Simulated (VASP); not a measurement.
# Ta3Ru (Fm-3m) in VASP: single point with r2SCAN

Aim: the single point of Ta3Ru with r2SCAN.

All numbers are computed with VASP 6.6.1; they aren't measurements. Logs are shortened: lines on timing, memory, paths and dates and some standing lists are left out, and cuts for length are marked.

## 1. The cell of the first run

The structure is cubic, space group Fm-3m (No. 225). Conventional cell: a = 6.437 Å, b = 6.437 Å, c = 6.437 Å, α = 90.00°, β = 90.00°, γ = 90.00°. Within 3.7 Å of Ta (site symmetry m-3m) lie 8 Ta at 2.79 Å and 6 Ru at 3.22 Å. Within 3.7 Å of Ta (site symmetry -43m) lie 10 Ta at 2.79 to 3.22 Å and 4 Ru at 2.79 Å. Within 3.7 Å of Ru (site symmetry m-3m) lie 14 Ta at 2.79 to 3.22 Å.

## 2. Single point, r2SCAN

File POSCAR:

```
Ta3Ru
1.0
    0.0000000000      3.2182866100      3.2182866100
    3.2182866100      0.0000000000      3.2182866100
    3.2182866100      3.2182866100      0.0000000000
Ta Ru
3 1
Direct
    0.5000000000      0.5000000000      0.5000000000
    0.7500000000      0.7500000000      0.7500000000
    0.2500000000      0.2500000000      0.2500000000
    0.0000000000      0.0000000000      0.0000000000
```

File INCAR.step1:

```
ALGO = Normal
EDIFF = 1E-5
ENCUT = 550
GGA = PE
GGA_COMPAT = False
ISMEAR = -1
LASPH = True
LCHARG = False
LREAL = False
LWAVE = True
NBANDS = 32
NELM = 120
PREC = Accurate
SIGMA = 0.05
```

File INCAR.step2:

```
ALGO = Normal
EDIFF = 1E-6
ENCUT = 550
GGA_COMPAT = False
ISIF = 2
ISMEAR = -1
ISTART = 1
LASPH = True
LCHARG = False
LMIXTAU = True
LREAL = False
LWAVE = False
METAGGA = R2SCAN
NBANDS = 32
NELM = 120
PREC = Accurate
SIGMA = 0.05
```

File KPOINTS:

```
k-points
0
Gamma
  7 7 7
```

Potentials or basis: VASP PAW PBE potentials, release 64 (Ta_pv, Ru_pv).

Run with:

```sh
cat potpaw_PBE.64/Ta_pv/POTCAR potpaw_PBE.64/Ru_pv/POTCAR > POTCAR
cp INCAR.step1 INCAR
mpirun -np 1 vasp_std > vasp.out
cp INCAR.step2 INCAR
mpirun -np 1 vasp_std > vasp.out
```

OUTCAR:

```text
EDIFF = 1E-6
   ENCUT = 550
   ISIF = 2
   ISMEAR = -1
   ISTART = 1
   LASPH = True
   LREAL = False
   METAGGA = R2SCAN
   NELM = 120
   PREC = Accurate

 ion  position               nearest neighbor table
   1  0.500  0.500  0.500-   3 2.79   3 2.79   3 2.79   2 2.79   3 2.79   2 2.79   2 2.79   2 2.79
                             4 3.22   4 3.22   4 3.22   4 3.22   4 3.22   4 3.22
   2  0.750  0.750  0.750-   1 2.79   1 2.79   1 2.79   1 2.79   4 2.79   4 2.79   4 2.79   4 2.79
                             3 3.22   3 3.22   3 3.22   3 3.22   3 3.22   3 3.22
   3  0.250  0.250  0.250-   4 2.79   4 2.79   4 2.79   1 2.79   4 2.79   1 2.79   1 2.79   1 2.79
                             2 3.22   2 3.22   2 3.22   2 3.22   2 3.22   2 3.22
   4  0.000  0.000  0.000-   2 2.79   2 2.79   2 2.79   2 2.79   3 2.79   3 2.79   3 2.79   3 2.79
                             1 3.22   1 3.22   1 3.22   1 3.22   1 3.22   1 3.22

  LATTYP: Found a face centered cubic cell.
 ALAT       =     6.4365732200

  Lattice vectors:

 A1 = (   0.0000000000,   3.2182866100,   3.2182866100)
 A2 = (   3.2182866100,   0.0000000000,   3.2182866100)
 A3 = (   3.2182866100,   3.2182866100,   0.0000000000)

Analysis of symmetry for initial positions (statically):
=====================================================================
 Subroutine PRICEL returns:
 Original cell was already a primitive cell.

 Routine SETGRP: Setting up the symmetry group for a
 face centered cubic supercell.

 Subroutine GETGRP returns: Found 48 space group operations
 (whereof 48 operations were pure point group operations)
 out of a pool of 48 trial point group operations.

The static configuration has the point symmetry O_h .

Analysis of symmetry for dynamics (positions and initial velocities):
=====================================================================
 Subroutine PRICEL returns:
 Original cell was already a primitive cell.

 Routine SETGRP: Setting up the symmetry group for a
 face centered cubic supercell.

 Subroutine GETGRP returns: Found 48 space group operations
 (whereof 48 operations were pure point group operations)
 out of a pool of 48 trial point group operations.

The dynamic configuration has the point symmetry O_h .

 Subroutine INISYM returns: Found 48 space group operations
 (whereof 48 operations are pure point group operations),
 and found     1 'primitive' translations

----------------------------------------------------------------------------------------

[... 90 lines left out ...]
   NELM   =    120;   NELMIN=  2; NELMDL=  0     # of ELM steps
   EDIFF  = 0.1E-05   stopping-criterion for ELM
   LREAL  =      F    real-space projection
   EDIFFG = 0.1E-04   stopping-criterion for IOM
   NSW    =      0    number of steps for IOM
   IBRION =     -1    ionic relax: 0-MD 1-quasi-New 2-CG
   NFREE  =      0    steps in history (QN), initial steepest desc. (CG)
   ISIF   =      2    stress and relaxation
   ISYM   =      2    0-nonsym 1-usesym 2-fastsym
   POTIM  = 0.5000    time-step for ionic-motion
   TEBEG  =    0.0;   TEEND  =   0.0 temperature during run
   PSTRESS=    0.0 pullay stress
   NELECT =      47.0000    total number of electrons
   NUPDOWN=      -1.0000    fix difference up-down
   EMIN   =  10.00;   EMAX   =-10.00  energy-range for DOS
   EFERMI =   0.00;   METHOD = LEGACY
   ISMEAR =    -1;   SIGMA  =   0.05  broadening in eV -4-tet -1-fermi 0-gaus
   EFERMI_NEDOS =   21; number of points for ismear=-14 and -15
   IALGO  =     38    algorithm
   IMIX   =      4    mixing-type and parameters
     AMIX     =   0.40;   BMIX     =  1.00
     AMIX_MAG =   1.60;   BMIX_MAG =  1.00
  volume/ion in A,a.u.               =      16.67       112.47
  Fermi-wavevector in a.u.,A,eV,Ry     =   1.457044  2.753414 28.884867  2.122978
  Thomas-Fermi vector in A             =   2.573892
   LORBIT       =      0    0 simple, 1 ext, 2 COOP (PROOUT), +10 PAW based schemes
   METAGGA = R2SCAN    functional components
   LHFCALC =     F    Hartree Fock is set to
   AEXX    =    0.0000 exact exchange contribution
   IVDW    =     0    specifies the selected vdW correction
   LEPSILON=     F    determine dielectric tensor
   LRPA    =     F    only Hartree local field effects (RPA)
 non-spin polarized calculation
  energy-cutoff  :      550.00
  volume of cell :       66.67
 maximum number of plane-waves:      1968
   NGX = 17   NGY = 17   NGZ = 17

 number of electron      46.9999999 magnetization

 Free energy of the ion-electron system (eV)
  ---------------------------------------------------
  ext. energy  EPLUGINS =         0.00000000
  ---------------------------------------------------
  free energy    TOTEN  =      -172.12870804 eV

  energy without entropy =     -172.11500090  energy(sigma->0) =     -172.12185447

 E-fermi :   7.2118     XC(G=0): -14.1984

 val. band max:        7.1682444426   @ k =   0.2857   0.2857   0.0000
 cond. band min:       7.2333475529   @ k =   0.1429   0.0000   0.0000
 fundamental gap:      0.0651031103
 Fermi energy:         7.2118123041

 k-point     1 :       0.0000    0.0000    0.0000
  band No.  band energies     occupation
      1     -37.0175      2.00000
      2     -37.0175      2.00000
      3     -37.0175      2.00000
      4     -28.2608      2.00000
      5     -28.2608      2.00000
      6     -28.2608      2.00000
[... 689 lines left out ...]
     31      11.4305      0.00000
     32      12.4043      0.00000

------------------------ aborting loop because EDIFF is reached ----------------------------------------

  FORCE on cell =-STRESS in cart. coord.  units (eV):
  Direction    XX          YY          ZZ          XY          YZ          ZX
  --------------------------------------------------------------------------------------
  -------------------------------------------------------------------------------------
  Total       -0.0701486     -0.0701486     -0.0701486      0.0000000      0.0000000      0.0000000
  in kB       -1.6858747     -1.6858747     -1.6858747      0.0000000      0.0000000      0.0000000
  external PRESSURE =      -1.6858747 kB  Pullay stress =       0.0000000 kB

 VOLUME and BASIS-vectors are now :
 -----------------------------------------------------------------------------
  energy-cutoff  :      550.00
  volume of cell :       66.67
      direct lattice vectors                 reciprocal lattice vectors
     0.000000000  3.218286610  3.218286610    -0.155362173  0.155362173  0.155362173
     3.218286610  0.000000000  3.218286610     0.155362173 -0.155362173  0.155362173
     3.218286610  3.218286610  0.000000000     0.155362173  0.155362173 -0.155362173

 POSITION                                       TOTAL-FORCE (eV/Angst)
 -----------------------------------------------------------------------------------
      3.21829      3.21829      3.21829        -0.000000     -0.000000     -0.000000
      4.82743      4.82743      4.82743         0.000000      0.000000      0.000000
      1.60914      1.60914      1.60914        -0.000000     -0.000000     -0.000000
      0.00000      0.00000      0.00000        -0.000000     -0.000000     -0.000000
 -----------------------------------------------------------------------------------
    total drift:                                0.000000      0.000000      0.000000

  FREE ENERGIE OF THE ION-ELECTRON SYSTEM (eV)
  ---------------------------------------------------
  free  energy   TOTEN  =      -172.1287080363 eV

  energy  without entropy=     -172.1150008997  energy(sigma->0) =     -172.12185447
```

OSZICAR.step1:

```text
N       E                     dE             d eps       ncg     rms          rms(c)
DAV:   1     0.502790668697E+03    0.50279E+03   -0.26890E+04  1280   0.160E+03
DAV:   2    -0.276528183150E+02   -0.53044E+03   -0.51316E+03  1384   0.488E+02
DAV:   3    -0.474278071763E+02   -0.19775E+02   -0.18898E+02  1632   0.880E+01
DAV:   4    -0.477796402578E+02   -0.35183E+00   -0.35036E+00  1512   0.108E+01
DAV:   5    -0.477890892732E+02   -0.94490E-02   -0.94462E-02  1664   0.156E+00    0.277E+01
DAV:   6    -0.468170603126E+02    0.97203E+00   -0.78868E+00  1416   0.224E+01    0.135E+01
DAV:   7    -0.461612513081E+02    0.65581E+00   -0.57178E+00  1504   0.177E+01    0.109E+01
DAV:   8    -0.455301454596E+02    0.63111E+00   -0.17142E+00  1320   0.959E+00    0.160E+00
DAV:   9    -0.455252715401E+02    0.48739E-02   -0.62730E-02  1656   0.206E+00    0.932E-01
DAV:  10    -0.455238300817E+02    0.14415E-02   -0.59315E-03  1520   0.649E-01    0.171E-01
DAV:  11    -0.455239097166E+02   -0.79635E-04   -0.26272E-04  1616   0.130E-01    0.453E-02
DAV:  12    -0.455238905697E+02    0.19147E-04   -0.22952E-05  1104   0.419E-02    0.405E-03
DAV:  13    -0.455238916610E+02   -0.10912E-05   -0.23162E-06   920   0.145E-02
   1 F= -.45523892E+02 E0= -.45517428E+02  d E =-.129281E-01
```

Run time: 2.8 min. Hardware: 1 thread of AMD EPYC 7R13 (Zen 3), shared host; peak memory 0.21 GiB.

What came out:

* Free energy: -172.1287 eV
* Pressure: -0.2 GPa
* Band gap on the k mesh: zero (an odd number of electrons rules out a gap without spin polarisation)

Levels at points of the mesh, in eV from the Fermi level:
| k point | band 19 | band 20 | band 21 | band 22 | band 23 | band 24 | band 25 | band 26 | band 27 | band 28 |
| --- | --- | --- | --- | --- | --- | --- | --- | --- | --- | --- |
| (0.00, 0.00, 0.00) | -2.00 | -2.00 | -2.00 | -0.20 | -0.20 | -0.20 | 1.09 | 1.09 | 4.94 | 4.94 |

Caveat: the PAW data sets were made with another functional, which shifts forces and pressure a little; spin-orbit coupling is left out, which moves the levels of the heavy elements.

The gap in the log of VASP goes by the Fermi energy; the results here count the filled bands.